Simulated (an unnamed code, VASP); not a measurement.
# Ge3N4 in two plane-wave programs, part 2 of 2

One calculation is typed for both programs; each brings its own data sets. How far apart do they land? The cell is taken from a series of runs on this material, whose earlier steps may have relaxed, scaled, displaced or heated it; both programs get it as it stands.

VASP 6.6.1 and the unnamed code.

So far: The starting structure; VASP: dielectric response, PBE.

## (2) VASP: dielectric response, PBE (continued)

Level of this step: PBE; plane waves and PAW (Ge_d, N) (VASP).

Numbers of over 12 decimals in the logs are rounded to 6 here.

Parts of OUTCAR (step 2):

```text
ion  position               nearest neighbor table
   1  0.625  0.625  0.625-   8 2.01   9 2.01  10 2.01  11 2.01  13 2.01  14 2.01
   2  0.125  0.625  0.625-   7 2.01  12 2.01  10 2.01   9 2.01  13 2.01  14 2.01
   3  0.625  0.625  0.125-   7 2.01  12 2.01  10 2.01  11 2.01   8 2.01  13 2.01
   4  0.625  0.125  0.625-   7 2.01  12 2.01   9 2.01  11 2.01   8 2.01  14 2.01
   5  0.000  0.000  0.000-   8 1.92  10 1.92  14 1.92  12 1.92
   6  0.250  0.250  0.250-   9 1.92  11 1.92  13 1.92   7 1.92
   7  0.383  0.383  0.383-   6 1.92   3 2.01   4 2.01   2 2.01
   8  0.400  0.867  0.867-   5 1.92   1 2.01   4 2.01   3 2.01
   9  0.383  0.383  0.850-   6 1.92   1 2.01   4 2.01   2 2.01
  10  0.867  0.400  0.867-   5 1.92   1 2.01   3 2.01   2 2.01
  11  0.850  0.383  0.383-   6 1.92   1 2.01   4 2.01   3 2.01
  12  0.867  0.867  0.867-   5 1.92   3 2.01   4 2.01   2 2.01
  13  0.383  0.850  0.383-   6 1.92   1 2.01   3 2.01   2 2.01
  14  0.867  0.867  0.400-   5 1.92   1 2.01   4 2.01   2 2.01

  LATTYP: Found a face centered cubic cell.
 ALAT       =     8.3091000000

 Subroutine GETGRP returns: Found 48 space group operations
 (whereof 24 operations were pure point group operations)

The static configuration has the point symmetry T_d .
 The point group associated with its full space group is O_h .

 Found      8 irreducible k-points:

   k-points           NKPTS =      8   k-points in BZ     NKDIM =      8   number of bands    NBANDS=     76

   dimension x,y,z NGX =    48 NGY =   48 NGZ =   48
   dimension x,y,z NGXF=    96 NGYF=   96 NGZF=   96

   ENCUT  =  520.0 eV  38.22 Ry    6.18 a.u.  10.92 10.92 10.92*2*pi/ulx,y,z

   NELECT =     124.0000    total number of electrons

 k-points in reciprocal lattice and weights: Automatic mesh
   0.00000000  0.00000000  0.00000000       0.016
   0.25000000  0.00000000  0.00000000       0.125
   0.50000000  0.00000000  0.00000000       0.062
   0.25000000  0.25000000  0.00000000       0.094
   0.50000000  0.25000000  0.00000000       0.375
  -0.25000000  0.25000000  0.00000000       0.188
   0.50000000  0.50000000  0.00000000       0.047
  -0.25000000  0.50000000  0.25000000       0.094

 average (electrostatic) potential at core
       1 -71.5358       2 -71.5358       3 -71.5358       4 -71.5358       5 -72.0193
       6 -72.0193       7 -60.5478       8 -60.5478       9 -60.5478      10 -60.5478
      11 -60.5478      12 -60.5478      13 -60.5478      14 -60.5478

  Total        0.1826952      0.1826952      0.1826952      0.0000000      0.0000000      0.0000000
  in kB        2.0409664      2.0409664      2.0409664      0.0000000      0.0000000      0.0000000
  external PRESSURE =       2.0409664 kB  Pullay stress =       0.0000000 kB

  energy-cutoff  :      520.00
  volume of cell :      143.42
      direct lattice vectors                 reciprocal lattice vectors
     0.000000000  4.154550000  4.154550000    -0.120349978  0.120349978  0.120349978
     4.154550000  0.000000000  4.154550000     0.120349978 -0.120349978  0.120349978
     4.154550000  4.154550000  0.000000000     0.120349978  0.120349978 -0.120349978

 POSITION                                       TOTAL-FORCE (eV/Angst)
 -----------------------------------------------------------------------------------
      5.19319      5.19319      5.19319         0.000000      0.000000      0.000000
      5.19319      3.11591      3.11591         0.000000      0.000000      0.000000
      3.11591      3.11591      5.19319         0.000000      0.000000      0.000000
      3.11591      5.19319      3.11591         0.000000      0.000000      0.000000
      0.00000      0.00000      0.00000         0.000000      0.000000     -0.000000
      2.07728      2.07728      2.07728         0.000000      0.000000     -0.000000
      3.18405      3.18405      3.18405        -0.004543     -0.004543     -0.004543
      7.20233      5.26132      5.26132         0.004543     -0.004543     -0.004543
      5.12505      5.12505      3.18405         0.004543      0.004543     -0.004543
      5.26132      7.20233      5.26132        -0.004543      0.004543     -0.004543
      3.18405      5.12505      5.12505        -0.004543      0.004543      0.004543
      7.20233      7.20233      7.20233         0.004543      0.004543      0.004543
      5.12505      3.18405      5.12505         0.004543     -0.004543      0.004543
      5.26132      5.26132      7.20233        -0.004543     -0.004543      0.004543
 -----------------------------------------------------------------------------------
    total drift:                                0.000000     -0.000000     -0.000000

 MACROSCOPIC STATIC DIELECTRIC TENSOR (including local field effects in DFT)
 ------------------------------------------------------
           7.287120    -0.000000     0.000000
          -0.000000     7.287120    -0.000000
           0.000000    -0.000000     7.287120
 ------------------------------------------------------

 PIEZOELECTRIC TENSOR (including local field effects)  for field in x, y, z        (C/m^2)
          XX          YY          ZZ          XY          YZ          ZX
  --------------------------------------------------------------------------------
  x    -0.00000    -0.00000    -0.00000     0.00000     0.00000     0.00000
  y    -0.00000     0.00000     0.00000     0.00000     0.00000     0.00000
  z    -0.00000     0.00000     0.00000     0.00000     0.00000     0.00000

 BORN EFFECTIVE CHARGES (including local field effects) (in |e|, cummulative output)
 ---------------------------------------------------------------------------------
 ion    1
    1     4.05994     0.17413     0.17413
    2     0.17413     4.05994     0.17413
    3     0.17413     0.17413     4.05994
 ion    2
    1     4.05994    -0.17413    -0.17413
    2    -0.17413     4.05994     0.17413
    3    -0.17413     0.17413     4.05994
 ion    3
    1     4.05994     0.17413    -0.17413
    2     0.17413     4.05994    -0.17413
    3    -0.17413    -0.17413     4.05994
 ion    4
    1     4.05994    -0.17413     0.17413
    2    -0.17413     4.05994    -0.17413
    3     0.17413    -0.17413     4.05994
 ion    5
    1     3.63155    -0.00000     0.00000
    2    -0.00000     3.63155     0.00000
    3    -0.00000    -0.00000     3.63155
 ion    6
    1     3.63155    -0.00000    -0.00000
    2     0.00000     3.63155     0.00000
    3    -0.00000    -0.00000     3.63155
 ion    7
    1    -2.93786    -0.34032    -0.34032
    2    -0.34032    -2.93786    -0.34032
    3    -0.34032    -0.34032    -2.93786
 ion    8
    1    -2.93786     0.34032     0.34032
    2     0.34032    -2.93786    -0.34032
    3     0.34032    -0.34032    -2.93786
 ion    9
    1    -2.93786    -0.34032     0.34032
    2    -0.34032    -2.93786     0.34032
    3     0.34032     0.34032    -2.93786
 ion   10
    1    -2.93786     0.34032    -0.34032
    2     0.34032    -2.93786     0.34032
    3    -0.34032     0.34032    -2.93786
 ion   11
    1    -2.93786     0.34032     0.34032
    2     0.34032    -2.93786    -0.34032
    3     0.34032    -0.34032    -2.93786
 ion   12
    1    -2.93786    -0.34032    -0.34032
    2    -0.34032    -2.93786    -0.34032
    3    -0.34032    -0.34032    -2.93786
 ion   13
    1    -2.93786     0.34032    -0.34032
    2     0.34032    -2.93786     0.34032
    3    -0.34032     0.34032    -2.93786
 ion   14
    1    -2.93786    -0.34032     0.34032
    2    -0.34032    -2.93786     0.34032
    3     0.34032     0.34032    -2.93786
```

The dielectric response converges more slowly with the mesh than energies do, so tensor and charges may still move on a finer one.

## (3) the unnamed code: dielectric response, PBE

The unnamed code runs on its PAW soft_1 files.

The same cell, functional and mesh now go to the unnamed code, which takes its cutoff from its data sets.

Input file input.yaml:

```yaml
crystal:
  lattice:
    - [0.0, 4.15455, 4.15455]
    - [4.15455, 0.0, 4.15455]
    - [4.15455, 4.15455, 0.0]
  atoms:
    - { symbol: Ge, position: [0.625, 0.625, 0.625] }
    - { symbol: Ge, position: [0.125, 0.625, 0.625] }
    - { symbol: Ge, position: [0.625, 0.625, 0.125] }
    - { symbol: Ge, position: [0.625, 0.125, 0.625] }
    - { symbol: Ge, position: [0.0, 0.0, 0.0] }
    - { symbol: Ge, position: [0.25, 0.25, 0.25] }
    - { symbol: "N", position: [0.3832, 0.3832, 0.3832] }
    - { symbol: "N", position: [0.3996, 0.8668, 0.8668] }
    - { symbol: "N", position: [0.3832, 0.3832, 0.8504] }
    - { symbol: "N", position: [0.8668, 0.3996, 0.8668] }
    - { symbol: "N", position: [0.8504, 0.3832, 0.3832] }
    - { symbol: "N", position: [0.8668, 0.8668, 0.8668] }
    - { symbol: "N", position: [0.3832, 0.8504, 0.3832] }
    - { symbol: "N", position: [0.8668, 0.8668, 0.3996] }
kpoints:
  mp_grid: { grid: [4, 4, 4] }
hamiltonian:
  xc: pbe
  pseudopotentials: { kind: paw, paw: { folder: soft_1 } }
scf:
  occupations: { method: fixed }
dielectric: {}
```

Run with:

```console
dft run input.yaml --threads 2 --pin off --max-ram 73728MiB --backend cuda --events-out ev --progress --plain --runs-dir out --devices 1 --max-vram 13GiB
```

The log of the run:

```text
GPUs: using 1 of 1 available (devices: 1).
Engine: dft, x86_64-unknown-linux-gnu
Pseudopotentials: kind: paw
Pseudopotential: Ge, paw, valence charge 14, recommended cutoff 420 eV (normal), soft_1/Ge.paw
Pseudopotential: N, paw, valence charge 5, recommended cutoff 420 eV (normal), soft_1/N.paw
Functional definition: PBE
  parameter kappa = 0.804
  parameter beta = 0.066725
  exchange = pbe_x(kappa = kappa, mu = beta*pi^2/3)
  correlation = pbe_c(beta = beta)
device memory: the entry about to start is reckoned to put 2.7 GiB on a device that reports 57.0 GiB free (of which the cap on the GPU budget leaves the run 13.0 GiB)
GPU FFT provider: cuFFT
GPU libraries: cuBLAS 13.8.2, cuFFT 12.4.0, cuSOLVER 12.3.4
Crystal: 14 atoms, lattice volume = 143.417 Å³
Basis set: ecut = 420 eV, 2741 PW (Γ), exchange–correlation on 80×80×80 points (8 copies of the dense FFT grid, shifted against one another)
Bands: 76, of which v1, the nominal top of the filled ones, is band 62 counted from 1 (61 counted from 0)
Symmetry: 48 space group operations
k-points: 13 of 64 (irreducible under 8 space group operations, time reversal used)
Non-local potential: Ge, projectors of the file, l = 0: 2, l = 1: 2, l = 2: 3, l = 3: 1
Non-local potential: N, projectors of the file, l = 0: 2, l = 1: 2, l = 2: 1
PAW form: soft (Blöchl's): semilocal exchange-correlation on the pseudo side does not see the compensation charge
PAW one-centre angular grid: Ge, 590 points (default); XC on 64 Gauss nodes
PAW one-centre angular grid: N, 110 points (default); XC on 64 Gauss nodes
Initial density: superposition of atomic densities (chi_scale 0.1, normalization cell, long waves kept (reshape's long-wave potential 0.00 eV rms))
Initial wavefunctions: pseudopotential atomic-orbital guess
GPU buffer pool allocated for 64000 grid points (all kernels)
GPU transforms: local potential and band sums: pruned to the plane-wave sphere, on 40×40×40
Functional: x = pbe(κ = 0.804, μ = 0.219515), c = pbe(β = 0.066725)
SCF iter   1: F=—  HF=-28845.716905 eV  |F-HF|=—  |Δ(HF+E_count)|=         —  Δρ=1.20e-1  dr2=1.86e1  ethr=3.10e-3  ⟨swp⟩=4.9  Hψ=3256  notcnv=0  defer=145
preconditioner: auto → Resta (q_TF=auto, 2.663 Å⁻¹)  ε∞=3.6  [insulator: Δε(μ)=2.795 eV  Ē_g=21.534 eV  n_scr=58 (ndim 8)  ℏωp=34.5 eV  f_vac=0.000  ε∞_Penn≈3.6]
SCF iter   2: F=—  HF=-28840.770313 eV  |F-HF|=—  |Δ(HF+E_count)|=    4.95e0  Δρ=4.57e-2  dr2=1.52e0  ethr=3.10e-3  ⟨swp⟩=2.9  Hψ=1670  notcnv=0  defer=139
SCF iter   3: F=—  HF=-28840.606852 eV  |F-HF|=—  |Δ(HF+E_count)|=   1.63e-1  Δρ=2.02e-2  dr2=3.22e-1  ethr=1.23e-3  ⟨swp⟩=2.2  Hψ=1185  notcnv=0  defer=149
SCF iter   4: F=—  HF=-28840.602318 eV  |F-HF|=—  |Δ(HF+E_count)|=   4.53e-3  Δρ=2.91e-3  dr2=1.26e-2  ethr=2.60e-4  ⟨swp⟩=3.0  Hψ=1733  notcnv=0  defer=149
SCF iter   5: F=—  HF=-28840.595625 eV  |F-HF|=—  |Δ(HF+E_count)|=   6.69e-3  Δρ=1.58e-3  dr2=2.78e-3  ethr=1.02e-5  ⟨swp⟩=2.0  Hψ=1729  notcnv=0  defer=153
SCF iter   6: F=—  HF=-28840.597944 eV  |F-HF|=—  |Δ(HF+E_count)|=   2.32e-3  Δρ=2.23e-4  dr2=6.61e-5  ethr=2.24e-6  ⟨swp⟩=2.2  Hψ=1399  notcnv=0  defer=153
SCF iter   7: F=—  HF=-28840.597890 eV  |F-HF|=—  |Δ(HF+E_count)|=   5.32e-5  Δρ=4.84e-5  dr2=2.48e-6  ethr=5.33e-8  ⟨swp⟩=2.0  Hψ=1700  notcnv=0  defer=113
SCF iter   8: F=—  HF=-28840.598035 eV  |F-HF|=—  |Δ(HF+E_count)|=   1.45e-4  Δρ=8.48e-6  dr2=9.18e-8  ethr=2.00e-9  ⟨swp⟩=2.0  Hψ=1723  notcnv=0  defer=94
SCF iter   9: F=—  HF=-28840.598035 eV  |F-HF|=—  |Δ(HF+E_count)|=   5.14e-8  Δρ=4.91e-6  dr2=2.60e-8  ethr=7.40e-11  ⟨swp⟩=2.0  Hψ=1700  notcnv=0  defer=94
SCF iter  10: F=—  HF=-28840.598035 eV  |F-HF|=—  |Δ(HF+E_count)|=   7.63e-9  Δρ=1.51e-6  dr2=2.54e-9  ethr=2.10e-11  ⟨swp⟩=2.0  Hψ=1671  notcnv=0  defer=94
SCF iter  11: F=—  HF=-28840.598035 eV  |F-HF|=—  |Δ(HF+E_count)|=   1.91e-9  Δρ=3.23e-7  dr2=1.22e-10  ethr=2.05e-12  ⟨swp⟩=2.0  Hψ=1700  notcnv=0  defer=94
SCF iter  12: F=-28840.598035 eV  HF=-28840.598035 eV  |F-HF|=1.82e-11  |Δ(HF+E_count)|=  1.02e-10  Δρ=6.17e-8  dr2=4.70e-12  ethr=1.00e-12  ⟨swp⟩=13.3  Hψ=3508  notcnv=0
SCF 1 converged in 12 iterations: F = -28840.598035 eV  dr2 = 4.70e-12
  greatest PAW one-centre occupation: 0.999 electrons in one spin orbital (limit 2), on the Ge atom at site 1 (counted from 0), in its partial waves of l = 2
the response reads at least the filled bands of the reference SCF and the lowest empty band at each k-point, and that SCF's band table does not vouch for those bands. The notice of the band table in this run's record says why
device memory: the entry about to start is reckoned to put 1.1 GiB on a device that reports 57.6 GiB free (of which the cap on the GPU budget leaves the run 13.0 GiB)
NSCF: frozen V_eff on 1 k-points
device memory: the entry about to start is reckoned to put 0.1 GiB (of the 0.1 GiB reckoned in all, the device holds 0.1 GiB already) on a device that reports 57.4 GiB free (of which the cap on the GPU budget leaves the run 13.0 GiB)
[...]
DFPT response loops at Γ: preconditioner auto → Resta (q_TF=auto, 2.663 Å⁻¹)  ε∞=5.6 (no band partly filled); β = 1.00, the filter's whole step (`scf.mixing.beta` (0.50) is not read by the response loops at its default; to damp them type it under 1.00, their step now; it binds the ground state too); Broyden in place of MSR1
── the response to a field inside a basis, on 8×8×8 k-points: an SCF that follows is theirs, and a resumed run solves both again ──
device memory: the entry about to start is reckoned to put 0.7 GiB on a device that reports 58.2 GiB free (of which the cap on the GPU budget leaves the run 12.9 GiB)
GPU FFT provider: cuFFT
GPU libraries: cuBLAS 13.8.2, cuFFT 12.4.0, cuSOLVER 12.3.4
Bands: 63, of which v1, the nominal top of the filled ones, is band 62 counted from 1 (61 counted from 0)
k-points: 60 of 512 (irreducible under 12 space group operations)
Initial density: handed on by an earlier stage of this run
Initial wavefunctions: pseudopotential atomic-orbital guess (no wavefunctions were taken with the density)
GPU buffer pool allocated for 64000 grid points (all kernels)
GPU transforms: band sums: pruned to the plane-wave sphere, on 40×40×40
Eigensolver: Dense (60 Hₖ)
SCF iter   1: F=—  HF=-28839.214448 eV  |F-HF|=—  |Δ(HF+E_count)|=         —  Δρ=1.07e-3  dr2=8.36e-4  ethr=1.00e-1
preconditioner: auto → Resta (q_TF=auto, 2.663 Å⁻¹)  ε∞=4.4  [insulator: Δε(μ)=2.000 eV  Ē_g=18.820 eV  n_scr=58 (ndim 8)  ℏωp=34.5 eV  f_vac=0.000  ε∞_Penn≈4.4]
SCF iter   2: F=—  HF=-28839.214252 eV  |F-HF|=—  |Δ(HF+E_count)|=   1.96e-4  Δρ=5.23e-4  dr2=9.76e-5  ethr=6.74e-7
SCF iter   3: F=—  HF=-28839.214351 eV  |F-HF|=—  |Δ(HF+E_count)|=   9.93e-5  Δρ=2.64e-4  dr2=2.98e-5  ethr=7.87e-8
SCF iter   4: F=—  HF=-28839.214391 eV  |F-HF|=—  |Δ(HF+E_count)|=   3.93e-5  Δρ=2.45e-5  dr2=7.11e-7  ethr=2.40e-8
SCF iter   5: F=-28839.214391 eV  HF=-28839.214391 eV  |F-HF|=4.77e-8  |Δ(HF+E_count)|=   5.34e-7  Δρ=5.96e-6  dr2=5.89e-8  ethr=5.74e-10
SCF 1 converged in 5 iterations: F = -28839.214391 eV  dr2 = 5.89e-8
  greatest PAW one-centre occupation: 0.999 electrons in one spin orbital (limit 2), on the Ge atom at site 3 (counted from 0), in its partial waves of l = 2
device memory: the entry about to start is reckoned to put 0.1 GiB (of the 0.3 GiB reckoned in all, the device holds 0.3 GiB already) on a device that reports 51.0 GiB free (of which the cap on the GPU budget leaves the run 12.7 GiB)
device memory: the entry about to start is reckoned to put 3.3 GiB on a device that reports 51.2 GiB free (of which the cap on the GPU budget leaves the run 12.8 GiB)
DFPT response loops at Γ: preconditioner auto → Resta (q_TF=auto, 2.663 Å⁻¹)  ε∞=5.5 (no band partly filled); β = 1.00, the filter's whole step (`scf.mixing.beta` (0.50) is not read by the response loops at its default; to damp them type it under 1.00, their step now; it binds the ground state too); Broyden in place of MSR1
SCF converged after 12 iterations
Free energy (F): -28840.598035 eV
Harris-Foulkes:  -28840.598035 eV  (|F-HF|=1.82e-11)
Internal energy: -28840.598035 eV  (E = F + TS)
E sigma→0 (E₀):  -28840.598035 eV
Fermi energy:    11.533247 eV
--- Per-component energies (eV) ---
  E_band       = -425.907967
  E_kinetic    = 1593.269356
  E_local      = -12630.852841  (includes V_loc(G=0)·N_el)
  E_nonlocal   = 1625.031373
  E_hartree    = 5980.357209
  E_xc         = -899.696996
  E_vxc        = -988.562452  (∫ρ·V_xc dr)
  E_paw        = -13148.006927  (= ΣΔE_a)
  E_vpaw       = -1985.515185  (= ΣTr[D̂ρ^β])
  E_aug_tail   = 0.007223  (compensation charges beyond the density's cutoff)
  E_ewald      = -11360.706431
  E_smearing   = -0.000000  (= −TS)
  E_closure    = 0.000000  (closes the sum)
  Σ components = -28840.598035   (vs F -28840.598035, Δ=0.00e0)
--- Band table (eV; the first three rows and the last of 13) ---
  k-point 0: bands = [... 58 lower, 11.2276, 11.5270, 11.5270, 11.5270, 13.4215, 13.6668, 13.6668, 13.6668, ... 10 higher]
  k-point 1: bands = [... 58 lower, 10.9607, 11.2722, 11.4368, 11.4368, 14.1835, 14.6319, 14.6319, 14.9232, ... 10 higher]
  k-point 2: bands = [... 58 lower, 10.8562, 10.9812, 11.4378, 11.4378, 15.0646, 15.1653, 16.2452, 16.2452, ... 10 higher]
  k-point 12: bands = [... 58 lower, 10.3776, 10.3776, 11.1241, 11.1241, 16.5868, 16.5868, 17.1341, 17.1341, ... 10 higher]
--- Dielectric response (ions clamped): 3 representative field directions + reference, inside a basis on a mesh of 512 k-points (Σ response iterations 15) ---
  ε∞ (high-frequency dielectric tensor):
        7.126402    -0.000000     0.000000
       -0.000000     7.126402    -0.000000
        0.000000    -0.000000     7.126402
  Born effective charges Z* (e; rows j = field, columns β = displacement):
    site 0:
         4.05087    0.18002    0.18002
         0.18002    4.05087    0.18002
         0.18002    0.18002    4.05087
    site 1:
         4.05087   -0.18002   -0.18002
        -0.18002    4.05087    0.18002
        -0.18002    0.18002    4.05087
    site 2:
         4.05087    0.18002   -0.18002
         0.18002    4.05087   -0.18002
        -0.18002   -0.18002    4.05087
    site 3:
         4.05087   -0.18002    0.18002
        -0.18002    4.05087   -0.18002
         0.18002   -0.18002    4.05087
    site 4:
         3.63376   -0.00000   -0.00000
         0.00000    3.63376    0.00000
         0.00000    0.00000    3.63376
    site 5:
         3.63376   -0.00000   -0.00000
         0.00000    3.63376    0.00000
         0.00000    0.00000    3.63376
    site 6:
        -2.93388   -0.32773   -0.32773
        -0.32773   -2.93388   -0.32773
        -0.32773   -0.32773   -2.93388
    site 7:
[...]
site 8:
[...]
site 9:
[...]
site 10:
[...]
site 11:
[...]
-0.32773   -2.93388   -0.32773
        -0.32773   -0.32773   -2.93388
    site 12:
        -2.93388    0.32773   -0.32773
         0.32773   -2.93388    0.32773
        -0.32773    0.32773   -2.93388
    site 13:
        -2.93388   -0.32773    0.32773
        -0.32773   -2.93388    0.32773
         0.32773    0.32773   -2.93388
  Z* charge neutrality: 6.043e-2 e pre-enforcement
  solved inside a basis spanned on kpoints, on 8×8×8 k-points, taken by the longest dipole's decay: ε∞ is read to err by 5.8e-2, Z* by 9.1e-2 e (field_mesh: kpoints solves on kpoints); Z* is corrected for what the basis lacks
```

It took 43 s on 1 × NVIDIA H100 80GB HBM3 (shared by up to 6 runs) with 2 threads of AMD EPYC 7R13 (Zen 3), shared host; peak memory 3.4 GiB.

In the SCF lines HF is the Harris–Foulkes energy and dr2 the Hartree energy of the density residual, in eV; the loop may stop once dr2 is under the threshold and the program's other checks hold. Hψ counts applications of the Hamiltonian.

## (4) Side by side

Known differences besides the potentials themselves: fixed occupations in the unnamed code, narrow Gaussian smearing in VASP; VASP's response is taken on the typed mesh, the unnamed code refines its own for the field response alone; the cutoff is 420 eV in the unnamed code and 520 eV in VASP. Total energies have different zeros and are not compared.

Both answers:

| quantity | unnamed code | VASP | difference |
| --- | --- | --- | --- |
| ε∞ xx | 7.13 | 7.29 | -2.21 % |
| ε∞ yy | 7.13 | 7.29 | -2.21 % |
| ε∞ zz | 7.13 | 7.29 | -2.21 % |
| Born charge of Ge1 (mean of the diagonal) (e) | 4.05 | 4.06 | -0.01 |
| Born charge of N7 (mean of the diagonal) (e) | -2.93 | -2.94 | 0.00 |

## (5) What came out

```
difference in ε∞ xx (dielectric response, PBE) : -2.2 %
```

What this shows: The difference in ε∞ xx is -2.2 % (dielectric response, PBE), within the 5 % picked in this series as the mark of a large difference. Such differences can come from data sets, numerical settings and the points named under the comparisons, not from the functional's error against experiment.

[Lines on the potential files, build, host, timing and source positions are cut from VASP's logs without a mark.]

[Logs are printed without paths, hosts, clocks, repeated set-up lines and the standing remarks that a program may print on its own settings, such as how far it seeks lower states.]

[Hosts, paths, dates, database ids (printed as entryN), source tags and the programs' standing remarks are cut or masked in the printed files.]

[VASP runs that did not converge can be left out without a line of their own.]
